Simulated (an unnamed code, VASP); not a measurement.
# TlSe in two plane-wave programs

One calculation is typed for both programs; each brings its own data sets. How far apart do they land? The cell is taken from a series of runs on this material, whose earlier steps may have relaxed, scaled, displaced or heated it; both programs get it as it stands.

Main program and level: unnamed code; plane waves, with VASP 6.6.1 beside it; LDA.

## Step 1: Set-up

The cell holds 4 atoms: 2 Tl and 2 Se. Its edges and angles: a = 4.238 Å, b = 4.238 Å, c = 20.480 Å, α = 90.0°, β = 90.0°, γ = 120.0°. Vacuum lies along c.

## Step 2: VASP: single point, LDA

A single point takes one fixed geometry, so differences don't come from the geometry; what else differs is listed under the comparison.

Lines of VASP's logs that name or quote its potential files are left out.

INCAR

```
SYSTEM = TlSe
ALGO = Normal
EDIFF = 1E-6
ENCUT = 520
GGA = CA
ISIF = 2
ISMEAR = 0
LASPH = .TRUE.
LCHARG = .FALSE.
LREAL = .FALSE.
LWAVE = .FALSE.
NBANDS = 27
NELM = 100
PREC = Accurate
SIGMA = 0.01
```

POSCAR

```
TlSe
1.0
    4.2377166815      0.0000000000      0.0000000000
   -2.1188583408      3.6699703002      0.0000000000
    0.0000000000      0.0000000000     20.4800000000
Tl Se
2 2
Direct
    0.0000000000      0.0000000000      0.5709971777
    0.0000000000      0.0000000000      0.4290028223
    0.3333333333      0.6666666667      0.6338367221
    0.3333333333      0.6666666667      0.3661632779
```

KPOINTS

```
k-points
0
G
  7 7 1
  0 0 0
```

Potentials, in the order of the species: Tl_d and Se (LDA family, release 64).

The run is started by

```sh
> mpirun -np 1 vasp_std > vasp.out
```

Numbers of over 12 decimals in the logs are rounded to 6 here.

Output:

```text
[banner, memory and clock lines left out]
POSCAR found type information on POSCAR TlSe
 POSCAR found :  2 types and       4 ions
 LDA part: xc-table for (Slater(with rela. corr.)+CA(PZ))
 , standard interpolation
 POSCAR, INCAR and KPOINTS ok, starting setup
 FFT: planning ... GRIDC
 FFT: planning ... GRID_SOFT
 FFT: planning ... GRID
 WAVECAR not read
 entering main loop
N       E                     dE             d eps       ncg     rms          rms(c)
DAV:   1     0.236168343832E+03    0.23617E+03   -0.15701E+04   448   0.109E+03
DAV:   2     0.293115841340E+01   -0.23324E+03   -0.22906E+03   529   0.234E+02
DAV:   3    -0.145067329148E+02   -0.17438E+02   -0.17291E+02   511   0.554E+01
DAV:   4    -0.148983477929E+02   -0.39161E+00   -0.39106E+00   517   0.882E+00
DAV:   5    -0.149061405142E+02   -0.77927E-02   -0.77923E-02   575   0.120E+00    0.781E+00
DAV:   6    -0.144603810637E+02    0.44576E+00   -0.98192E-01   456   0.584E+00    0.540E+00
DAV:   7    -0.144419391559E+02    0.18442E-01   -0.36264E-01   444   0.285E+00    0.110E+00
DAV:   8    -0.144335850817E+02    0.83541E-02   -0.41060E-02   485   0.139E+00    0.193E-01
DAV:   9    -0.144335344169E+02    0.50665E-04   -0.59634E-03   456   0.353E-01    0.661E-02
DAV:  10    -0.144335883731E+02   -0.53956E-04   -0.27437E-04   549   0.839E-02    0.347E-02
DAV:  11    -0.144336633948E+02   -0.75022E-04   -0.44571E-05   473   0.371E-02    0.121E-02
DAV:  12    -0.144337058449E+02   -0.42450E-04   -0.11228E-05   530   0.176E-02    0.608E-03
DAV:  13    -0.144337682976E+02   -0.62453E-04   -0.96602E-06   414   0.934E-03    0.338E-03
DAV:  14    -0.144338236903E+02   -0.55393E-04   -0.55346E-06   435   0.644E-03    0.375E-03
DAV:  15    -0.144338455977E+02   -0.21907E-04   -0.12501E-06   398   0.401E-03    0.180E-03
DAV:  16    -0.144338580740E+02   -0.12476E-04   -0.46828E-07   371   0.298E-03    0.808E-04
DAV:  17    -0.144338679589E+02   -0.98848E-05   -0.36006E-07   339   0.263E-03    0.914E-04
DAV:  18    -0.144338722791E+02   -0.43203E-05   -0.14972E-07   341   0.178E-03    0.361E-04
DAV:  19    -0.144338737864E+02   -0.15073E-05   -0.45333E-08   315   0.904E-04    0.262E-04
DAV:  20    -0.144338742235E+02   -0.43709E-06   -0.11128E-08   309   0.404E-04
   1 F= -.14433874E+02 E0= -.14433874E+02  d E =-.512827E-42
```

From OUTCAR (step 2):

```text
 ion  position               nearest neighbor table
   1  0.000  0.000  0.571-   3 2.76   3 2.76   3 2.76   2 2.91
   2  0.000  0.000  0.429-   4 2.76   4 2.76   4 2.76   1 2.91
   3  0.333  0.667  0.634-   1 2.76   1 2.76   1 2.76
   4  0.333  0.667  0.366-   2 2.76   2 2.76   2 2.76

----------------------------------------------------------------------------------------

  volume of cell :     318.5110

  direct lattice vectors                    reciprocal lattice vectors
     4.237716682  0.000000000  0.000000000     0.235976134  0.136240885  0.000000000
    -2.118858341  3.669970300  0.000000000     0.000000000  0.272481769  0.000000000
     0.000000000  0.000000000 20.480000000     0.000000000  0.000000000  0.048828125

 Following reciprocal coordinates:
            Coordinates               Weight
  0.000000  0.000000  0.000000      1.000000
  0.142857 -0.000000  0.000000      6.000000
  0.285714 -0.000000  0.000000      6.000000
  0.428571  0.000000  0.000000      6.000000
  0.142857  0.142857  0.000000      6.000000
  0.285714  0.142857  0.000000     12.000000
  0.428571  0.142857  0.000000      6.000000
  0.285714  0.285714  0.000000      6.000000
   k-points           NKPTS =      8   k-points in BZ     NKDIM =      8   number of bands    NBANDS=     27
   number of dos      NEDOS =    301   number of ions     NIONS =      4
   total plane-waves  NPLWV = 163840
   dimension x,y,z NGX =    32 NGY =   32 NGZ =  160
   dimension x,y,z NGXF=    64 NGYF=   64 NGZF=  320
   ions per type =               2   2
   NGX,Y,Z   is equivalent  to a cutoff of  12.55, 12.55, 12.99 a.u.
   NGXF,Y,Z  is equivalent  to a cutoff of  25.11, 25.11, 25.98 a.u.
 SYSTEM =  TlSe
   PREC   = accura    normal or accurate (medium, high low for compatibility)
   ISTART =      0    job   : 0-new  1-cont  2-samecut
   ICHARG =      2    charge: 1-file 2-atom 10-const
[...]
7     -13.3920      2.00000
      8     -13.3832      2.00000
      9     -13.3832      2.00000
     10     -13.1525      2.00000
     11     -13.1525      2.00000
     12     -12.9729      2.00000
     13      -8.5964      2.00000
     14      -6.3800      2.00000
     15      -3.1776      2.00000
     16      -3.1776      2.00000
     17      -3.0875      2.00000
     18      -3.0875      2.00000
     19      -2.7143      2.00000
     20      -2.1916      0.00000
     21      -0.6138      0.00000
     22       2.0982      0.00000
     23       2.0982      0.00000
     24       2.9958      0.00000
     25       3.1778      0.00000
     26       3.3526      0.00000
     27       3.3526      0.00000

 k-point     2 :       0.1429   -0.0000    0.0000
  band No.  band energies     occupation
      1     -15.0659      2.00000
      2     -15.0323      2.00000
      3     -13.7932      2.00000
      4     -13.5438      2.00000
      5     -13.4729      2.00000
      6     -13.3721      2.00000
      7     -13.3690      2.00000
      8     -13.3646      2.00000
      9     -13.3338      2.00000
     10     -13.1543      2.00000
     11     -13.1422      2.00000
     12     -12.9405      2.00000
     13      -8.5782      2.00000
     14      -6.5739      2.00000
     15      -4.0109      2.00000
     16      -3.7673      2.00000
     17      -3.3807      2.00000
     18      -3.2636      2.00000
     19      -2.6201      2.00000
     20      -1.5255      0.00000
     21       0.0988      0.00000
     22       1.2565      0.00000
     23       2.2586      0.00000
     24       2.4611      0.00000
     25       3.2513      0.00000
     26       3.4547      0.00000
     27       3.6745      0.00000

 k-point     3 :       0.2857   -0.0000    0.0000
  band No.  band energies     occupation
      1     -15.0209      2.00000
      2     -14.9888      2.00000
      3     -13.7852      2.00000
      4     -13.5459      2.00000
      5     -13.4420      2.00000
      6     -13.3284      2.00000
      7     -13.3176      2.00000
      8     -13.2597      2.00000
      9     -13.1565      2.00000
     10     -13.1502      2.00000
     11     -13.0528      2.00000
     12     -12.8279      2.00000
     13      -8.6665      2.00000
     14      -7.2008      2.00000
     15      -4.8604      2.00000
     16      -4.1674      2.00000
     17      -3.7849      2.00000
     18      -3.6179      2.00000
     19      -2.8695      2.00000
     20      -1.2845      0.00000
     21      -0.1514      0.00000
     22       1.6631      0.00000
     23       1.8446      0.00000
     24       2.4558      0.00000
     25       3.7131      0.00000
     26       3.8099      0.00000
     27       4.2347      0.00000

 k-point     4 :       0.4286    0.0000    0.0000
  band No.  band energies     occupation
      1     -14.9991      2.00000
      2     -14.9638      2.00000
      3     -13.7763      2.00000
      4     -13.5503      2.00000
      5     -13.4546      2.00000
      6     -13.2956      2.00000
      7     -13.2761      2.00000
      8     -13.2523      2.00000
      9     -13.1551      2.00000
     10     -12.9685      2.00000
     11     -12.8543      2.00000
     12     -12.6317      2.00000
     13      -8.9391      2.00000
     14      -7.8319      2.00000
     15      -5.0137      2.00000
     16      -4.1309      2.00000
     17      -4.0719      2.00000
     18      -3.8718      2.00000
     19      -3.4140      2.00000
     20      -1.5512      0.00000
     21      -0.3527      0.00000
     22       1.6094      0.00000
     23       1.7281      0.00000
     24       2.4917      0.00000
     25       4.3571      0.00000
     26       4.4515      0.00000
     27       4.6446      0.00000

------------------------ aborting loop because EDIFF is reached ----------------------------------------

  FORCE on cell =-STRESS in cart. coord.  units (eV):
  Direction    XX          YY          ZZ          XY          YZ          ZX
  --------------------------------------------------------------------------------------
  augment   193.28738   193.28740   192.11281     0.00001    -0.00000    -0.00000
  -------------------------------------------------------------------------------------
  Total       -2.9291287     -2.9291287     -2.3057415      0.0000000      0.0000000      0.0000000
  in kB      -14.7341339    -14.7341339    -11.5983652      0.0000000      0.0000000      0.0000000
  external PRESSURE =     -13.6888777 kB  Pullay stress =       0.0000000 kB

 VOLUME and BASIS-vectors are now :
 -----------------------------------------------------------------------------
  energy-cutoff  :      520.00
  volume of cell :      318.51
      direct lattice vectors                 reciprocal lattice vectors
     4.237716682  0.000000000  0.000000000     0.235976134  0.136240885  0.000000000
    -2.118858341  3.669970300  0.000000000     0.000000000  0.272481769  0.000000000
     0.000000000  0.000000000 20.480000000     0.000000000  0.000000000  0.048828125

 POSITION                                       TOTAL-FORCE (eV/Angst)
 -----------------------------------------------------------------------------------
      0.00000      0.00000     11.69402        -0.000000      0.000000      0.052667
      0.00000      0.00000      8.78598        -0.000000      0.000000     -0.052667
     -0.00000      2.44665     12.98098         0.000000     -0.000000     -0.443351
     -0.00000      2.44665      7.49902         0.000000     -0.000000      0.443351
 -----------------------------------------------------------------------------------
    total drift:                               -0.000000      0.000000     -0.000000

  FREE ENERGIE OF THE ION-ELECTRON SYSTEM (eV)
  ---------------------------------------------------
  free  energy   TOTEN  =       -14.4338742235 eV

  energy  without entropy=      -14.4338742235  energy(sigma->0) =      -14.43387422

[... 4 further parts left out ...]
```

## Step 3: unnamed code: single point, LDA

The unnamed code runs on its default PAW (the set named soft_2) files.

The same cell, functional (in two slightly different forms) and mesh now go to the unnamed code, which takes its cutoff from its data sets.

input.yaml

```yaml
crystal:
  lattice:
    - [4.2377166815, 0.0, 0.0]
    - [-2.1188583408, 3.6699703002, 0.0]
    - [0.0, 0.0, 20.48]
  atoms:
    - { symbol: Tl, position: [0.0, 0.0, 0.5709971777] }
    - { symbol: Tl, position: [0.0, 0.0, 0.4290028223] }
    - { symbol: Se, position: [0.3333333333, 0.6666666667, 0.6338367221] }
    - { symbol: Se, position: [0.3333333333, 0.6666666667, 0.3661632779] }
kpoints:
  mp_grid: { grid: [7, 7, 1] }
scf:
  occupations: { method: fixed }
hamiltonian:
  xc: lda
  pseudopotentials: { kind: paw }
output:
  optics:
    e_range: [0, 15]
    de: 0.05
    sigma: 0.1
    nscf_kmesh: { grid: [15, 15, 1] }
    bands: { spectra_wanted_up_to: 15 }
```

The run is started by

```sh
> dft run input.yaml --threads 4 --pin off --max-ram 8192MiB --backend cpu --events-out ev --progress --plain --runs-dir out
```

Output:

```text
Engine: dft, x86_64-unknown-linux-gnu
Pseudopotentials: kind: paw
Pseudopotential: Tl, paw, valence charge 13, recommended cutoff 420 eV (normal), Tl.paw
Pseudopotential: Se, paw, valence charge 16, recommended cutoff 420 eV (normal), Se.paw
Functional definition: SPW92
  exchange = slater_x
  correlation = pw_c
Crystal: 4 atoms, lattice volume = 318.511 Å³
Basis set: ecut = 420 eV, 6195 PW (Γ)
Bands: 35, of which v1, the nominal top of the filled ones, is band 29 counted from 1 (28 counted from 0)
Symmetry: 12 space group operations
Space group: P-6m2 (ITA 187), of the structure as read, at distance tolerance 6.8e-5 Å
k-points: 8 of 49 (time reversal used)
Non-local potential: Tl, projectors of the file, l = 0: 2, l = 1: 2, l = 2: 2, l = 3: 1
Non-local potential: Se, projectors of the file, l = 0: 2, l = 1: 2, l = 2: 3, l = 3: 1
PAW form: soft (Blöchl's): semilocal exchange-correlation on the pseudo side does not see the compensation charge
PAW frozen core: Tl, regenerated for the run's functional, and the local potential with it (the file was generated under x = pbe(κ = 0.804, μ = 0.219515), c = pbe(β = 0.066725))
PAW frozen core: Se, regenerated for the run's functional, and the local potential with it (the file was generated under x = pbe(κ = 0.804, μ = 0.219515), c = pbe(β = 0.066725))
PAW one-centre angular grid: Tl, 590 points (default); XC on 64 Gauss nodes
PAW one-centre angular grid: Se, 590 points (default); XC on 64 Gauss nodes
Initial density: superposition of atomic densities (neutral atoms: chi_scale 0, normalization atom), corrected by the library's trained network
Initial wavefunctions: pseudopotential atomic-orbital guess
Functional: x = slater, c = lda
SCF iter   1: F=—  HF=-33059.930952 eV  |F-HF|=—  |Δ(HF+E_count)|=         —  Δρ=3.67e-3  dr2=6.60e-2  ethr=1.77e-3  ⟨swp⟩=5.1  Hψ=1034  notcnv=0  defer=32
preconditioner: auto → Resta (q_TF=auto, 2.054 Å⁻¹)  ε∞=2.2  [insulator: Δε(μ)=0.431 eV  Ē_g=11.796 eV  n_scr=54 (ndim 8)  ℏωp=12.8 eV  f_vac=0.582  ε∞_Penn≈2.2  vacuum switching on, ρ_ref=1.0e-2 e/Å³]
SCF iter   2: F=—  HF=-33059.916755 eV  |F-HF|=—  |Δ(HF+E_count)|=   1.42e-2  Δρ=1.76e-3  dr2=1.11e-2  ethr=1.14e-4  ⟨swp⟩=3.0  Hψ=447  notcnv=0  defer=32
SCF iter   3: F=—  HF=-33059.915047 eV  |F-HF|=—  |Δ(HF+E_count)|=   1.71e-3  Δρ=6.92e-4  dr2=3.34e-3  ethr=1.92e-5  ⟨swp⟩=2.8  Hψ=431  notcnv=0  defer=32
SCF iter   4: F=—  HF=-33059.914560 eV  |F-HF|=—  |Δ(HF+E_count)|=   4.87e-4  Δρ=2.03e-4  dr2=1.11e-4  ethr=5.76e-6  ⟨swp⟩=2.0  Hψ=338  notcnv=0  defer=32
SCF iter   5: F=—  HF=-33059.914581 eV  |F-HF|=—  |Δ(HF+E_count)|=   2.08e-5  Δρ=3.64e-5  dr2=5.69e-6  ethr=1.91e-7  ⟨swp⟩=2.0  Hψ=423  notcnv=0  defer=32
SCF iter   6: F=—  HF=-33059.914584 eV  |F-HF|=—  |Δ(HF+E_count)|=   3.76e-6  Δρ=1.02e-5  dr2=4.81e-7  ethr=9.81e-9  ⟨swp⟩=2.0  Hψ=503  notcnv=0  defer=20
SCF iter   7: F=—  HF=-33059.914482 eV  |F-HF|=—  |Δ(HF+E_count)|=   1.02e-4  Δρ=3.59e-6  dr2=4.00e-8  ethr=8.29e-10  ⟨swp⟩=2.0  Hψ=510  notcnv=0  defer=13
SCF iter   8: F=—  HF=-33059.914482 eV  |F-HF|=—  |Δ(HF+E_count)|=   2.17e-8  Δρ=8.72e-7  dr2=4.59e-9  ethr=6.90e-11  ⟨swp⟩=2.0  Hψ=423  notcnv=0  defer=13
SCF iter   9: F=—  HF=-33059.914482 eV  |F-HF|=—  |Δ(HF+E_count)|=  4.07e-10  Δρ=1.84e-7  dr2=1.29e-10  ethr=7.91e-12  ⟨swp⟩=2.4  Hψ=444  notcnv=0  defer=13
SCF iter  10: F=-33059.914482 eV  HF=-33059.914482 eV  |F-HF|=1.46e-11  |Δ(HF+E_count)|=  2.18e-11  Δρ=3.72e-8  dr2=6.86e-12  ethr=1.00e-12  ⟨swp⟩=10.2  Hψ=1442  notcnv=0
SCF 1 converged in 10 iterations: F = -33059.914482 eV  dr2 = 6.86e-12
  greatest PAW one-centre occupation: 1.000 electrons in one spin orbital (limit 2), on the Se atom at site 2 (counted from 0), in its partial waves of l = 2
NSCF: frozen V_eff on 27 k-points
NSCF: frozen V_eff on 1 k-points
[...]
output.optics: what the bands over the 95 summed would add to eps1, eps2 and the energy-loss function is held between a lower and an upper bound (8 Lanczos steps). eps1, eps2 and their loss function (loss_summed_bands) are given on every row as the summed bands alone make them. Along an axis, on a row where the two bounds hold the loss function to about 1 % of the greater of itself and 0.5 % of |1/eps|, its cell (loss_completed) is given, with the completed eps1 and eps2 that it is formed of (a cell that is left empty reads nan in the table and null in the record). The two bounds hold it so along every axis on all 301 rows up to 15.000 eV. [rest of the remark cut]
SCF converged after 10 iterations
Free energy (F): -33059.914482 eV
Harris-Foulkes:  -33059.914482 eV  (|F-HF|=1.46e-11)
Internal energy: -33059.914482 eV  (E = F + TS)
E sigma→0 (E₀):  -33059.914482 eV
Fermi energy:    -1.274958 eV
--- Per-component energies (eV) ---
  E_band       = -1311.184914
  E_kinetic    = 905.534368
  E_local      = -32727.377263  (includes V_loc(G=0)·N_el)
  E_nonlocal   = -534.391911
  E_hartree    = 15827.874126
  E_xc         = -659.202541
  E_vxc        = -476.117323  (∫ρ·V_xc dr)
  E_paw        = -23397.471965  (= ΣΔE_a)
  E_vpaw       = -134.579692  (= ΣTr[D̂ρ^β])
  E_aug_tail   = -0.001121  (compensation charges beyond the density's cutoff)
  E_ewald      = 7520.970222
  E_core_change = 4.151603  (= ΣΔE_core)
  E_smearing   = -0.000000  (= −TS)
  E_closure    = 0.000000  (closes the sum)
  Σ components = -33059.914482   (vs F -33059.914482, Δ=0.00e0)
--- Band table (eV; the first three rows and the last of 8) ---
  k-point 0: bands = [... 25 lower, -1.8263, -1.7364, -1.7364, -1.3683, -0.8540, 0.7280, 3.4517, 3.4517, ... 2 higher]
  k-point 1: bands = [... 25 lower, -2.4146, -2.0289, -1.9119, -1.2750, -0.1924, 1.4409, 2.6054, 3.6107, ... 2 higher]
  k-point 2: bands = [... 25 lower, -2.8179, -2.4322, -2.2655, -1.5262, 0.0430, 1.1989, 3.0076, 3.1951, ... 2 higher]
  k-point 7: bands = [... 25 lower, -3.5583, -3.0230, -2.4845, -2.2497, 0.2837, 1.6718, 2.6847, 3.8137, ... 2 higher]
```

Elapsed: 51 s, on 4 threads of AMD EPYC 9R14 (Zen 4), shared host; peak memory 1.7 GiB.

## Step 4: Comparison

Known differences besides the potentials themselves: the two LDA forms differ slightly; fixed occupations in the unnamed code, narrow Gaussian smearing in VASP; the data sets hold 58 valence electrons in the unnamed code (on its default PAW (the set named soft_2) files) and 38 in VASP; the cutoff is 420 eV in the unnamed code and 520 eV in VASP; VASP's log shows a relativistic correction to its local exchange, the unnamed code's none. Total energies have different zeros and are not compared.

Both answers:

```
              quantity  unnamed  VASP  difference
gap on the k mesh (eV)   0.421  0.428      -0.008
```

A gap on the mesh is an upper bound, since the band edges may lie between its points; neither run holds spin-orbit coupling, which can move the band edges of a compound of Tl. Where the cell holds vacuum, a pressure given here is an average over it and none of the material.

## Step 5: Summary of results

```json
{
 "difference in gap on the k mesh (single point, LDA)": "-0.0076 eV"
}
```

What this shows: The difference in gap on the k mesh is -0.0076 eV (single point, LDA), within the 0.08 eV picked in this series as the mark of a large difference. The data sets hold unlike numbers of valence electrons (58 in the unnamed code and 38 in VASP), so part of the differences may come from the potentials. Such differences can come from data sets, numerical settings and the points named under the comparisons, not from the functional's error against experiment.

[Lines on the potential files, build, host, timing and source positions are cut from VASP's logs without a mark.]

[Logs are printed without paths, hosts, clocks, repeated set-up lines and the standing remarks that a program may print on its own settings, such as how far it seeks lower states.]

[Hosts, paths, dates, database ids (printed as entryN), source tags and the programs' standing remarks are cut or masked in the printed files.]

[VASP runs that did not converge can be left out without a line of their own.]
